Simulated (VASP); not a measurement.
# ZrN with AM05: from relaxation to properties, part 2 of 4

Wanted: the relaxed cell of ZrN and its properties. The start is a cell from a database of measured crystal structures.

VASP 6.6.1; AM05; plane waves and PAW (Zr_sv, N).

Still holding for the runs below: This run has no spin polarisation. Its electron count is odd, so without a moment it is a metal by construction. The k-mesh is coarse for a metal.

So far. Step 2 (Full relaxation (AM05)): It ends with forces that vanish by symmetry and a pressure of 0.02 GPa. The volume lies -3.2 % from that of the database's start, which holds the thermal and zero-point expansion of its experiment. Step 3 (Second relaxation): It ends with forces that vanish by symmetry and a pressure of 0.03 GPa. The volume moved by under 0.01 %: the run met its threshold at the first step. The relaxed cell has a = 4.551 Å (conventional setting).

The database entry behind the starting cell differs from later determinations by our own check (an axis about 0.5 % long against later determinations), so it need not match the best structure at ambient conditions.

### 4. Single point with fields (AM05)

The relaxed cell gets a fresh self-consistent run, on a basis set for its own volume, to fix the density and to check the remaining stress.

The input, INCAR:

```
SYSTEM = ZrN
PREC = Accurate
ENCUT = 520
EDIFF = 1E-06
NELM = 100
ISMEAR = 0
SIGMA = 0.05
LREAL = .FALSE.
ALGO = Normal
GGA = AM
NBANDS = 14
LASPH = .TRUE.
LORBIT = 11
LWAVE = .FALSE.
LCHARG = .TRUE.
ISIF = 2
LELF = .TRUE.
LVHAR = .TRUE.
```

The input, POSCAR:

```
ZrN
1.0
    0.0000000000      2.2753608423      2.2753608423
    2.2753608423      0.0000000000      2.2753608423
    2.2753608423      2.2753608423      0.0000000000
Zr N
1 1
Direct
    0.5000000000      0.5000000000      0.5000000000
    0.0000000000      0.0000000000      0.0000000000
```

The input, KPOINTS:

```
Automatic mesh
0
Gamma
7 7 7
0 0 0
```

PAW data sets: Zr_sv and N (PBE family, release 64).

Started as:

```bash
$ mpirun -np 2 vasp_std
```

What it wrote:

```text
[banner, memory and clock lines left out]
running    2 mpi-ranks, on    1 nodes
 distrk:  each k-point on    2 cores,    1 groups
 distr:  one band on    1 cores,    2 groups

 POSCAR found type information on POSCAR ZrN
 POSCAR found :  2 types and       2 ions
 [... a notice as in an earlier step ...]

 LDA part: xc-table for (Slater+PW92), standard interpolation
 POSCAR, INCAR and KPOINTS ok, starting setup
 FFT: planning ... GRIDC
 FFT: planning ... GRID_SOFT
 FFT: planning ... GRID
 WAVECAR not read
 entering main loop
       N       E                     dE             d eps       ncg     rms          rms(c)
DAV:   1     0.107153754849E+03    0.10715E+03   -0.90633E+03   560   0.121E+03
DAV:   2    -0.179338032762E+02   -0.12509E+03   -0.11954E+03   758   0.328E+02
DAV:   3    -0.239807149995E+02   -0.60469E+01   -0.60270E+01   826   0.648E+01
DAV:   4    -0.241611828065E+02   -0.18047E+00   -0.18042E+00   730   0.664E+00
DAV:   5    -0.241625108074E+02   -0.13280E-02   -0.13280E-02   696   0.618E-01    0.232E+01
DAV:   6    -0.211752969353E+02    0.29872E+01   -0.78698E+00   614   0.276E+01    0.903E+00
DAV:   7    -0.210674603366E+02    0.10784E+00   -0.60153E-01   664   0.714E+00    0.732E+00
DAV:   8    -0.210492303869E+02    0.18230E-01   -0.26253E-01   644   0.460E+00    0.352E+00
DAV:   9    -0.210350943817E+02    0.14136E-01   -0.66221E-02   626   0.220E+00    0.109E+00
DAV:  10    -0.210345372384E+02    0.55714E-03   -0.21206E-03   674   0.509E-01    0.349E-01
DAV:  11    -0.210344519465E+02    0.85292E-04   -0.46431E-04   662   0.200E-01    0.621E-02
DAV:  12    -0.210344473623E+02    0.45843E-05   -0.11481E-05   692   0.292E-02    0.431E-03
DAV:  13    -0.210344473877E+02   -0.25394E-07   -0.24482E-07   360   0.474E-03
   1 F= -.21034447E+02 E0= -.21033840E+02  d E =-.121441E-02
```

The job ended after 5 s (2 MPI ranks of Intel Xeon 6975P-C (Granite Rapids), shared host; peak memory 0.23 GiB).

From OUTCAR (step 4):

```text
The static configuration has the point symmetry O_h .

 Found     20 irreducible k-points:

   NELECT =      17.0000    total number of electrons

 E-fermi :  12.2913

  Total        0.0038346      0.0038346      0.0038346      0.0000000      0.0000000     -0.0000000
  in kB        0.2607681      0.2607681      0.2607681      0.0000000      0.0000000     -0.0000000
  external PRESSURE =       0.2607681 kB  Pullay stress =       0.0000000 kB

 POSITION                                       TOTAL-FORCE (eV/Angst)
 -----------------------------------------------------------------------------------
      2.27536      2.27536      2.27536         0.000000      0.000000      0.000000
      0.00000      0.00000      0.00000         0.000000     -0.000000     -0.000000
 -----------------------------------------------------------------------------------
    total drift:                                0.000000     -0.000000      0.000000

  FREE ENERGIE OF THE ION-ELECTRON SYSTEM (eV)
  ---------------------------------------------------
  free  energy   TOTEN  =       -21.0344473877 eV

  energy  without entropy=      -21.0332329769  energy(sigma->0) =      -21.03384018

[... 16 parts as in an earlier step ...]
```

Numbers from this step:

```
SCF cycles : 13
```

Valence electrons inside each PAW sphere by angular momentum. Sphere charges, by row:

```
atom  s (e)  p (e)  d (e)  tot (e)
 Zr1  2.167  6.036   1.71    9.913
  N2  1.237  2.471      0    3.709
```

ELF in the ac plane of the conventional cell at fractional y = 0.000, with atoms of Zr and N within 0.2 Å of it. It is the smooth field of the valence electrons, not physical close to the nuclei.

Ten even steps from '0' (0.13) to '9' (0.80), each cell a mean:
```
59823999971596
99711699840499
65300133200245
10000122210001
76203789861047
99605998982289
89716951892399
99715965982399
98404999971169
32002456530013
22100011000012
98610477620378
89822899960599
18923998971695
```
Columns run along a (4.6 Å), rows up along c (4.6 Å), edges of the conventional cell, whose origin can differ from the input's. Atoms in or near the plane, at fractional coordinates: Zr at (0.50, 0.00), Zr at (0.00, 0.50), N at (0.00, 0.00), N at (0.50, 0.50).

Valence density in the ac plane of the conventional cell at fractional y = 0.000, with atoms of Zr and N within 0.2 Å of it. It is the smooth field of the valence electrons, not physical close to the nuclei.

Ten even steps from '_' (0.2 e/Å³) to '@' (5.6 e/Å³), each cell a mean:
```
**==..__..==%%@@**::____::++
::..______::==++--..____..::
____________....____________
____________________________
--..________......______..::
##++..____..====::..____--**
@@##--____::****==..__..++@@
@@**::____::++**==..__..==%%
++--..____..::::..______::==
..________________________..
____________________________
....______..::--..________..
==::..____--**##++..____..==
**==..__..++@@@@##--____::**
```
Columns run along a (4.6 Å), rows up along c (4.6 Å), edges of the conventional cell, whose origin can differ from the input's. Atoms in or near the plane, at fractional coordinates: Zr at (0.50, 0.00), Zr at (0.00, 0.50), N at (0.00, 0.00), N at (0.50, 0.50).

Electrostatic potential energy in the ac plane of the conventional cell at fractional y = 0.000, with atoms of Zr and N within 0.2 Å of it. With pseudopotentials it is smooth inside the atoms' cores, unlike the true potential.

Ten even steps from '0' (-70 eV) to '9' (-2 eV), each cell a mean:
```
34996200148972
68998421369997
99999865789999
88999999999998
35799998999864
01589843699731
00389634389510
01489723499620
13699976899842
57899999999986
99999988899999
89998643579999
36997310158984
43895100038963
```
Columns run along a (4.6 Å; values clipped at the 3rd and 97th percentile), rows up along c (4.6 Å), edges of the conventional cell, whose origin can differ from the input's. Atoms in or near the plane, at fractional coordinates: Zr at (0.50, 0.00), Zr at (0.00, 0.50), N at (0.00, 0.00), N at (0.50, 0.50).

In this run the pressure is 0.03 GPa, small enough to go on.

### 5. Bands along the symmetry lines (AM05)

Levels along the symmetry lines show where the bands peak and cross; KPOINTS_OPT computes them in the converged potential.

The input, INCAR:

```
SYSTEM = ZrN
PREC = Accurate
ENCUT = 520
EDIFF = 1E-06
NELM = 100
ISMEAR = 0
SIGMA = 0.05
LREAL = .FALSE.
ALGO = Normal
GGA = AM
NBANDS = 20
LASPH = .TRUE.
LORBIT = 11
LWAVE = .FALSE.
LCHARG = .FALSE.
KPAR = 2
```

POSCAR is that of step 4.

KPOINTS is that of step 4.

The input, KPOINTS_OPT:

```
Line mode
16
Line-mode
Reciprocal
  0.00000000   0.00000000   0.00000000 GAMMA
  0.50000000   0.00000000   0.50000000 X

  0.50000000   0.00000000   0.50000000 X
  0.50000000   0.25000000   0.75000000 W

  0.50000000   0.25000000   0.75000000 W
  0.37500000   0.37500000   0.75000000 K

  0.37500000   0.37500000   0.75000000 K
  0.00000000   0.00000000   0.00000000 GAMMA

  0.00000000   0.00000000   0.00000000 GAMMA
  0.50000000   0.50000000   0.50000000 L

  0.50000000   0.50000000   0.50000000 L
  0.62500000   0.25000000   0.62500000 U

  0.62500000   0.25000000   0.62500000 U
  0.50000000   0.25000000   0.75000000 W

  0.50000000   0.25000000   0.75000000 W
  0.50000000   0.50000000   0.50000000 L

  0.50000000   0.50000000   0.50000000 L
  0.37500000   0.37500000   0.75000000 K

  0.62500000   0.25000000   0.62500000 U
  0.50000000   0.00000000   0.50000000 X
```

Started as:

```bash
$ mpirun -np 2 vasp_std
```

What it wrote:

```text
[... set-up lines as in an earlier step ...]
 entering main loop
       N       E                     dE             d eps       ncg     rms          rms(c)
DAV:   1     0.107831455798E+03    0.10783E+03   -0.83847E+03   800   0.846E+02
DAV:   2    -0.180834375818E+02   -0.12591E+03   -0.11898E+03   892   0.257E+02
DAV:   3    -0.240778783384E+02   -0.59944E+01   -0.58906E+01  1288   0.462E+01
DAV:   4    -0.241619447136E+02   -0.84066E-01   -0.84007E-01   936   0.455E+00
DAV:   5    -0.241625172991E+02   -0.57259E-03   -0.57258E-03  1020   0.322E-01    0.232E+01
DAV:   6    -0.211922401017E+02    0.29703E+01   -0.37166E+00   952   0.193E+01    0.924E+00
DAV:   7    -0.210694310475E+02    0.12281E+00   -0.38581E-01   964   0.502E+00    0.725E+00
DAV:   8    -0.210461562456E+02    0.23275E-01   -0.17733E-01  1036   0.320E+00    0.334E+00
DAV:   9    -0.210343190963E+02    0.11837E-01   -0.24496E-02   944   0.126E+00    0.473E-01
DAV:  10    -0.210345170180E+02   -0.19792E-03   -0.11694E-03  1004   0.294E-01    0.270E-01
DAV:  11    -0.210344451627E+02    0.71855E-04   -0.80409E-05   960   0.702E-02    0.309E-02
DAV:  12    -0.210344473494E+02   -0.21867E-05   -0.33164E-06   964   0.140E-02    0.646E-03
DAV:  13    -0.210344474089E+02   -0.59583E-07   -0.99208E-08   512   0.228E-03
   1 F= -.21034447E+02 E0= -.21033840E+02  d E =-.121441E-02
 Start KPOINTS_OPT (optional k-point list driver)
k-point batch [1-20\160]
       N       E                     dE             ncg
DAV:   1     0.328924715855E+03   -0.91316E+04      800
DAV:   2    -0.223490091739E+04   -0.25638E+04      912
DAV:   3    -0.235290795559E+04   -0.11801E+03     1220
DAV:   4    -0.235756155416E+04   -0.46536E+01      952
DAV:   5    -0.235760201228E+04   -0.40458E-01      996
DAV:   6    -0.235760320769E+04   -0.11954E-02      976
DAV:   7    -0.235760325677E+04   -0.49080E-04     1028
DAV:   8    -0.235760325895E+04   -0.21839E-05      752
DAV:   9    -0.235760325896E+04   -0.13244E-07      596
[...]
k-point batch [141-160\160]
       N       E                     dE             ncg
DAV:   1     0.120659422793E+03   -0.14936E+05      808
DAV:   2    -0.232639793883E+04   -0.24471E+04      952
DAV:   3    -0.244570818772E+04   -0.11931E+03     1376
DAV:   4    -0.244648310254E+04   -0.77491E+00      888
DAV:   5    -0.244648849195E+04   -0.53894E-02      972
DAV:   6    -0.244648858702E+04   -0.95067E-04      956
DAV:   7    -0.244648858919E+04   -0.21719E-05     1012
DAV:   8    -0.244648858924E+04   -0.45853E-07      768
```

Wall time 14 s (2 MPI ranks); peak memory 0.28 GiB; 24 s of CPU time.

OUTCAR, selected parts (step 5):

```text
   k-points           NKPTS =     20   k-points in BZ     NKDIM =     20   number of bands    NBANDS=     20

   NELECT =      17.0000    total number of electrons

 E-fermi :  12.2913

 k-point     1 :       0.0000    0.0000    0.0000
  band No.  band energies     occupation
    ...
      7       9.4524      2.00000
      8       9.4524      2.00000
      9      11.7027      2.00000
     10      11.7027      2.00000
     11      11.7027      2.00000
     12      13.7494      0.00000
     13      13.7494      0.00000
     14      15.1937      0.00000
     15      21.2000      0.00000
     16      35.0537      0.00000
    ...

  Total        0.0042704      0.0042704      0.0042704     -0.0000000      0.0000000      0.0000000
  in kB        0.2904008      0.2904008      0.2904008     -0.0000000      0.0000000      0.0000000
  external PRESSURE =       0.2904008 kB  Pullay stress =       0.0000000 kB

  FREE ENERGIE OF THE ION-ELECTRON SYSTEM (eV)
  ---------------------------------------------------
  free  energy   TOTEN  =       -21.0344474089 eV

  energy  without entropy=      -21.0332329976  energy(sigma->0) =      -21.03384020

[... 9 parts as in an earlier step ...]

[... 8 further parts left out ...]
```

This step gave:

- bands: 20
- pressure: 0.02904 GPa

The electronic bands at the labelled points (eV, zero at the Fermi level; # counts the bands kept):

```
          point     #1     #2     #3     #4     #5     #6    #7    #8
              Γ  -2.84  -2.84  -2.84  -0.59  -0.59  -0.59  1.46  1.46
0.47 of the way  -6.17  -3.57  -3.57  -2.36   2.20   2.41  2.41  3.44
              X  -4.72  -3.79  -3.33  -3.33   3.33   4.58  4.58  5.09
0.47 of the way  -4.82  -4.59  -4.51  -1.79   3.52   4.21  4.58  5.47
              W  -5.69  -4.95  -4.95   0.88   0.88   4.59  4.71  5.97
0.47 of the way  -5.70  -4.94  -4.87  -0.26   2.15   4.39  4.88  5.96
              K  -5.75  -4.92  -4.68  -0.91   3.36   3.67  5.27  5.79
0.47 of the way  -6.63  -5.49  -4.63   0.87   0.94   2.82  3.41  6.68
              Γ  -2.84  -2.84  -2.84  -0.59  -0.59  -0.59  1.46  1.46
0.47 of the way  -5.63  -4.70  -4.70   0.35   0.78   0.78  4.40  4.40
              L  -7.98  -5.97  -5.97   2.97   3.06   3.06  4.60  7.84
0.47 of the way  -7.24  -5.60  -5.53   1.32   2.76   3.08  5.91  7.33
              U  -5.75  -4.92  -4.68  -0.91   3.36   3.67  5.27  5.79
0.47 of the way  -5.70  -4.93  -4.84  -0.40   2.33   4.32  4.94  5.95
              W  -5.69  -4.95  -4.95   0.88   0.88   4.59  4.71  5.97
0.53 of the way  -7.04  -5.49  -5.43   1.41   1.91   3.59  5.82  7.14
              L  -7.98  -5.97  -5.97   2.97   3.06   3.06  4.60  7.84
0.53 of the way  -7.05  -5.50  -5.43   1.02   2.76   3.11  5.84  7.19
              K  -5.75  -4.92  -4.68  -0.91   3.36   3.67  5.27  5.79
      jump to U  -5.75  -4.92  -4.68  -0.91   3.36   3.67  5.27  5.79
0.53 of the way  -4.77  -4.56  -3.74  -2.51   4.01   4.24  4.37  5.23
              X  -4.72  -3.79  -3.33  -3.33   3.33   4.58  4.58  5.09
```

Of the projections kept (Zr, N), the largest for each band there; the rest of the weight can lie on other orbitals:

```
point       #1       #2      #3       #4       #5       #6       #7       #8
    Γ   N 0.97   N 0.97  N 0.97  Zr 1.00  Zr 1.00  Zr 1.00  Zr 1.00  Zr 1.00
    X   N 0.75  Zr 1.00  N 0.90   N 0.90  Zr 1.00  Zr 1.00  Zr 1.00  Zr 0.79
    W   N 0.64   N 0.60  N 0.60  Zr 0.69  Zr 0.69  Zr 1.00  Zr 0.85  Zr 0.91
    K   N 0.55   N 0.67  N 0.68  Zr 0.73  Zr 0.77  Zr 1.00  Zr 0.83  Zr 0.83
    Γ   N 0.97   N 0.97  N 0.97  Zr 1.00  Zr 1.00  Zr 1.00  Zr 1.00  Zr 1.00
    L  Zr 0.51   N 0.55  N 0.55  Zr 0.65  Zr 0.94  Zr 0.94  Zr 0.72  Zr 0.69
```

The electronic bands as a text plot (rows in eV, shown from -8.0 to 2.9 only):

```
    2.7 |  *  *     *     * *** * * *   ** ***  *      * ***
    2.2 | * **         *   *   *        *  *          **
    1.8 |****        *     ** * ** *   *         *   **   *
    1.3 |*            *     *  * **   **    *       **
    0.9 |  *              *  *                    ***      *
    0.4 | *           *       * *    **      *   *
    0.0 |            * * *     *    **                      *
   -0.5 |*                      ****          * *            *
   -1.0 | *         *   *                      *
   -1.4 |  *                                                  *
   -1.9 |   *      *
   -2.3 |                                                      *
   -2.8 |*   **   *              **
   -3.2 |***   ***              ** *                            *
   -3.7 |   *******            **   *                          *
   -4.1 | *       **          * *   *                         * *
   -4.6 |        ***    *    * *     *         *             * **
   -5.0 |  *    *   ********* *      **      ********       ***
   -5.5 |      *     ***  **** *       *    **   **  **    *  *
   -5.9 |   *           *     *       * ****  ***  *  *****  *
   -6.4 |    **          **                         *       *
   -6.8 |                  ***         *     *       *     *
   -7.3 |                                   *         *
   -7.7 |                               ****           ****
         Γ       X    W  K        Γ      L     U  W     L   K|U X
```

There is no gap at this level.

Of the bands kept, 3 cross the Fermi level on this path.

(Part 2 of 4 ends here.)

[Lines on the potential files, build, host, timing and source positions are cut from VASP's logs without a mark.]

[Logs are printed without paths, hosts, clocks, repeated set-up lines and the standing remarks that a program may print on its own settings, such as how far it seeks lower states.]

[Hosts, paths, dates, database ids (printed as entryN), source tags and the programs' standing remarks are cut or masked in the printed files.]

[A measured line is paired with the nearest computed mode of its activity, which favours agreement.]

[In band tables of VASP the shares of atoms and orbitals are scaled to a sum of 1 inside the atoms' spheres.]
